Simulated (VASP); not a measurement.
# ZnNi in VASP: single point with LDA

Aim: the single point of ZnNi with LDA.

Everything below comes from runs of VASP 6.6.1. Logs are shortened: lines on timing, memory, paths and dates and some standing lists are left out, and cuts for length are marked.

## 1. The cell of the first run

The typed cell holds 2 atoms: a = 2.908 Å, b = 2.908 Å, c = 2.908 Å, α = 90.00°, β = 90.00°, γ = 90.00°.

## 2. Single point, LDA, collinear spin, ferromagnetic start

File INCAR:

```
SYSTEM = ZnNi
PREC = Accurate
ENCUT = 520
EDIFF = 1E-6
ISMEAR = -5
SIGMA = 0.05
LREAL = .False.
LASPH = .True.
NELM = 150
ALGO = Normal
ISIF = 2
LWAVE = .False.
LCHARG = .True.
ISPIN = 2
MAGMOM = 0 0.56
LORBIT = 11
LMAXMIX = 4
LELF = .True.
LVHAR = .True.
NBANDS = 22
```

File KPOINTS:

```
Automatic mesh
0
Gamma
  7 7 7
  0 0 0
```

File POSCAR:

```
ZnNi
1.0
    2.9083000000      0.0000000000      0.0000000000
    0.0000000000      2.9083000000      0.0000000000
    0.0000000000      0.0000000000      2.9083000000
Zn Ni
1 1
Direct
    0.4836779921      0.4924901608      0.5069652239
   -0.0161129921     -0.0075151608      0.0068467761
```

Potentials or basis: VASP PAW LDA potentials, release 64 (Zn, Ni).

Run with:

```
$ cat potpaw_LDA.64/Zn/POTCAR potpaw_LDA.64/Ni/POTCAR > POTCAR
$ mpirun -np 1 vasp_std > vasp.out
```

OUTCAR:

```text
SYSTEM = ZnNi
   PREC = Accurate
   ENCUT = 520
   EDIFF = 1E-6
   ISMEAR = -5
   LREAL = .False.
   LASPH = .True.
   NELM = 150
   ISIF = 2
   ISPIN = 2
   LORBIT = 11

 ion  position               nearest neighbor table
   1  0.484  0.492  0.507-   2 2.52   2 2.52   2 2.52   2 2.52   2 2.52   2 2.52   2 2.52   2 2.52

   2  0.984  0.992  0.007-   1 2.52   1 2.52   1 2.52   1 2.52   1 2.52   1 2.52   1 2.52   1 2.52

  LATTYP: Found a simple cubic cell.
 ALAT       =     2.9083000000

  Lattice vectors:

 A1 = (   2.9083000000,   0.0000000000,   0.0000000000)
 A2 = (   0.0000000000,   2.9083000000,   0.0000000000)
 A3 = (   0.0000000000,   0.0000000000,   2.9083000000)

Analysis of symmetry for initial positions (statically):
=====================================================================
 Subroutine PRICEL returns:
 Original cell was already a primitive cell.

 Routine SETGRP: Setting up the symmetry group for a
 simple cubic supercell.

 Subroutine GETGRP returns: Found  1 space group operations
 (whereof  1 operations were pure point group operations)
 out of a pool of 48 trial point group operations.

The static configuration has the point symmetry C_1 .

Analysis of symmetry for dynamics (positions and initial velocities):
=====================================================================
 Subroutine PRICEL returns:
 Original cell was already a primitive cell.

 Routine SETGRP: Setting up the symmetry group for a
 simple cubic supercell.

 Subroutine GETGRP returns: Found  1 space group operations
 (whereof  1 operations were pure point group operations)
 out of a pool of 48 trial point group operations.

The dynamic configuration has the point symmetry C_1 .

Analysis of structural, dynamic, and magnetic symmetry:
=====================================================================
 Subroutine PRICEL returns:
 Original cell was already a primitive cell.

 Routine SETGRP: Setting up the symmetry group for a
 simple cubic supercell.

 Subroutine GETGRP returns: Found  1 space group operations
 (whereof  1 operations were pure point group operations)
 out of a pool of 48 trial point group operations.

The overall configuration has the point symmetry C_1 .

 Subroutine INISYM returns: Found  1 space group operations
 (whereof  1 operations are pure point group operations),
 and found     1 'primitive' translations

----------------------------------------------------------------------------------------

                                     Primitive cell

  volume of cell :      24.5990

  direct lattice vectors                    reciprocal lattice vectors
     2.908300000  0.000000000  0.000000000     0.343843482  0.000000000  0.000000000
     0.000000000  2.908300000  0.000000000     0.000000000  0.343843482  0.000000000
     0.000000000  0.000000000  2.908300000     0.000000000  0.000000000  0.343843482

  length of vectors
     2.908300000  2.908300000  2.908300000     0.343843482  0.343843482  0.343843482

  position of ions in fractional coordinates (direct lattice)
     0.483677992  0.492490161  0.506965224
     0.983887008  0.992484839  0.006846776

  ion indices of the primitive-cell ions
   primitive index   ion index
                 1           1
                 2           2

----------------------------------------------------------------------------------------

 KPOINTS: Automatic mesh

Automatic generation of k-mesh.
 Grid dimensions read from file:
 generate k-points for:    7    7    7

 Generating k-lattice:

  Cartesian coordinates                     Fractional coordinates (reciprocal lattice)
     0.049120497  0.000000000  0.000000000     0.142857143  0.000000000  0.000000000
     0.000000000  0.049120497  0.000000000     0.000000000  0.142857143  0.000000000
     0.000000000  0.000000000  0.049120497     0.000000000  0.000000000  0.142857143

  Length of vectors
     0.049120497  0.049120497  0.049120497

  Shift w.r.t. Gamma in fractional coordinates (k-lattice)
     0.000000000  0.000000000  0.000000000

 TETIRR: Found   1026 inequivalent tetrahedra from     2058

 Subroutine IBZKPT returns following result:
 ===========================================

 Found    172 irreducible k-points:

 Following reciprocal coordinates:
            Coordinates               Weight
  0.000000  0.000000  0.000000      1.000000
  0.142857  0.000000  0.000000      2.000000
  0.000000  0.142857  0.000000      2.000000
  0.000000  0.000000  0.142857      2.000000
  0.285714  0.000000  0.000000      2.000000
  0.000000  0.285714  0.000000      2.000000
[... 16 lines left out ...]
  0.000000 -0.285714  0.142857      2.000000
 -0.142857  0.000000  0.285714      2.000000
 [... further k-points ...]
   k-points           NKPTS =    172   k-points in BZ     NKDIM =    172   number of bands    NBANDS=     22
   number of dos      NEDOS =    301   number of ions     NIONS =      2
   total plane-waves  NPLWV =  13824
   dimension x,y,z NGX =    24 NGY =   24 NGZ =   24
   dimension x,y,z NGXF=    48 NGYF=   48 NGZF=   48
   ions per type =               1   1
   NGX,Y,Z   is equivalent  to a cutoff of  13.72, 13.72, 13.72 a.u.
   NGXF,Y,Z  is equivalent  to a cutoff of  27.44, 27.44, 27.44 a.u.
 SYSTEM =  ZnNi
   PREC   = accura    normal or accurate (medium, high low for compatibility)
   ISTART =      0    job   : 0-new  1-cont  2-samecut
   ICHARG =      2    charge: 1-file 2-atom 10-const
   ISPIN  =      2    spin polarized calculation?
   LNONCOLLINEAR =      F non collinear calculations
   LSORBIT =      F    spin-orbit coupling
   LASPH  =      T    aspherical Exc in radial PAW
   ENCUT  =  520.0 eV  38.22 Ry    6.18 a.u.   5.41  5.41  5.41*2*pi/ulx,y,z
   NELM   =    150;   NELMIN=  2; NELMDL= -5     # of ELM steps
   EDIFF  = 0.1E-05   stopping-criterion for ELM
   LREAL  =      F    real-space projection
   EDIFFG = 0.1E-04   stopping-criterion for IOM
   NSW    =      0    number of steps for IOM
   IBRION =     -1    ionic relax: 0-MD 1-quasi-New 2-CG
   NFREE  =      0    steps in history (QN), initial steepest desc. (CG)
   ISIF   =      2    stress and relaxation
   ISYM   =      2    0-nonsym 1-usesym 2-fastsym
   POTIM  = 0.5000    time-step for ionic-motion
   TEBEG  =    0.0;   TEEND  =   0.0 temperature during run
   PSTRESS=    0.0 pullay stress
   NELECT =      22.0000    total number of electrons
   NUPDOWN=      -1.0000    fix difference up-down
   EMIN   =  10.00;   EMAX   =-10.00  energy-range for DOS
   EFERMI =   0.00;   METHOD = LEGACY
   ISMEAR =    -5;   SIGMA  =   0.05  broadening in eV -4-tet -1-fermi 0-gaus
   EFERMI_NEDOS =   21; number of points for ismear=-14 and -15
   IALGO  =     38    algorithm
   IMIX   =      4    mixing-type and parameters
     AMIX     =   0.40;   BMIX     =  1.00
     AMIX_MAG =   1.60;   BMIX_MAG =  1.00
  volume/ion in A,a.u.               =      12.30        83.00
  Fermi-wavevector in a.u.,A,eV,Ry     =   1.577284  2.980634 33.848905  2.487824
  Thomas-Fermi vector in A             =   2.677989
   LORBIT       =     11    0 simple, 1 ext, 2 COOP (PROOUT), +10 PAW based schemes
   GGA     = CA    functional components
   LHFCALC =     F    Hartree Fock is set to
   AEXX    =    0.0000 exact exchange contribution
   IVDW    =     0    specifies the selected vdW correction
   LEPSILON=     F    determine dielectric tensor
   LRPA    =     F    only Hartree local field effects (RPA)
 spin polarized calculation
 Fermi weights with tetrahedron method with Bloechl corrections
  energy-cutoff  :      520.00
  volume of cell :       24.60
 maximum number of plane-waves:       691
 NGX is ok and might be reduce to    24
   NGX = 11   NGY = 11   NGZ = 11

 number of electron      22.0000004 magnetization       0.0004253

 number of electron      22.0000004 magnetization      -0.0000205

 Free energy of the ion-electron system (eV)
  ---------------------------------------------------
  ext. energy  EPLUGINS =         0.00000000
  ---------------------------------------------------
  free energy    TOTEN  =        -8.92989849 eV

  energy without entropy =       -8.92989849  energy(sigma->0) =       -8.92989849

 E-fermi :   5.7805     XC(G=0): -12.9678

 val. band max:        5.6450491024   @ k =   0.0000  -0.4286   0.1429
 cond. band min:       5.7743701889   @ k =   0.4286   0.0000   0.2857
 fundamental gap:      0.1293210866
 Fermi energy:         5.7805019794

 spin component 1

 k-point     1 :       0.0000    0.0000    0.0000
  band No.  band energies     occupation
      1      -4.2690      1.00000
      2      -1.9165      1.00000
      3      -1.9165      1.00000
      4      -1.1813      1.00000
      5      -1.1804      1.00000
      6      -1.1804      1.00000
[... 14 lines left out ...]
     21      32.0220      0.00000
     22      32.0225      0.00000
[... 552 lines left out ...]
  band No.  band energies     occupation
      1      -2.5605      1.00000
      2      -1.7280      1.00000
      3      -1.5545      1.00000
      4      -1.3029      1.00000
      5      -1.2283      1.00000
      6      -1.1805      1.00000
[... 14 lines left out ...]
     21      28.9499      0.00000
     22      29.3787      0.00000

 [... further k-points ...]

 spin component 2

 k-point     1 :       0.0000    0.0000    0.0000
  band No.  band energies     occupation
      1      -4.2690      1.00000
      2      -1.9165      1.00000
      3      -1.9165      1.00000
      4      -1.1813      1.00000
      5      -1.1804      1.00000
      6      -1.1804      1.00000
[... 14 lines left out ...]
     21      32.0222      0.00000
     22      32.0225      0.00000
[... 552 lines left out ...]
  band No.  band energies     occupation
      1      -2.5605      1.00000
      2      -1.7280      1.00000
      3      -1.5545      1.00000
      4      -1.3029      1.00000
      5      -1.2283      1.00000
      6      -1.1805      1.00000
[... 14 lines left out ...]
     21      28.9499      0.00000
     22      29.3787      0.00000

 [... further k-points ...]
[... 5 lines left out ...]
  --------------------------------------------------------------------------------------
  -------------------------------------------------------------------------------------
  Total       -2.3155675     -2.3154849     -2.3155240     -0.0149598      0.0148582      0.0149526
  in kB     -150.8170442   -150.8116623   -150.8142069     -0.9743581      0.9677437      0.9738899
  external PRESSURE =    -150.8143044 kB  Pullay stress =       0.0000000 kB

 VOLUME and BASIS-vectors are now :
 -----------------------------------------------------------------------------
  energy-cutoff  :      520.00
  volume of cell :       24.60
      direct lattice vectors                 reciprocal lattice vectors
     2.908300000  0.000000000  0.000000000     0.343843482  0.000000000  0.000000000
     0.000000000  2.908300000  0.000000000     0.000000000  0.343843482  0.000000000
     0.000000000  0.000000000  2.908300000     0.000000000  0.000000000  0.343843482

 POSITION                                       TOTAL-FORCE (eV/Angst)
 -----------------------------------------------------------------------------------
      1.40668      1.43231      1.47441         0.003712     -0.000549     -0.001080
      2.86144      2.88644      0.01991        -0.003712      0.000549      0.001080
 -----------------------------------------------------------------------------------
    total drift:                                0.000599     -0.000481      0.000529

  FREE ENERGIE OF THE ION-ELECTRON SYSTEM (eV)
  ---------------------------------------------------
  free  energy   TOTEN  =        -8.9298984918 eV

  energy  without entropy=       -8.9298984918  energy(sigma->0) =       -8.92989849

 total charge

# of ion       s       p       d       tot
------------------------------------------
    1        0.608   0.536   9.748  10.892
    2        0.418   0.402   8.440   9.260
--------------------------------------------------
tot          1.026   0.938  18.189  20.152

 magnetization (x)

# of ion       s       p       d       tot
------------------------------------------
    1        0.000   0.000   0.000   0.000
    2       -0.000   0.000  -0.000  -0.000
--------------------------------------------------
tot         -0.000   0.000  -0.000  -0.000
```

Wall time 3.4 min (1 thread of AMD EPYC 7R43 (Zen 3), shared host); peak memory 0.22 GiB.

What came out:

```
Free energy                                           : -8.9299 eV
Pressure                                              : -15.1 GPa
Largest force                                         : 0.004 eV/Å
Band gap on the k mesh                                : zero (filled and empty bands overlap)
Net moment                                            : 0.00 μB per cell
Valence electrons inside the program's atomic spheres : Zn 10.89; Ni 9.26
```

Forces on the atoms (eV/Å):
```
Zn   0.004 -0.001 -0.001
Ni  -0.004  0.001  0.001
```

Stress tensor (GPa, compression positive):
```
-15.08  -0.10   0.10
 -0.10 -15.08   0.10
  0.10   0.10 -15.08
```

Caveat: the cell stands under tension; the moments typed at the start vanished in this run; tetrahedron occupations give inexact forces and stress in metals.

The gap in the log of VASP goes by the Fermi energy; the results here count the filled bands.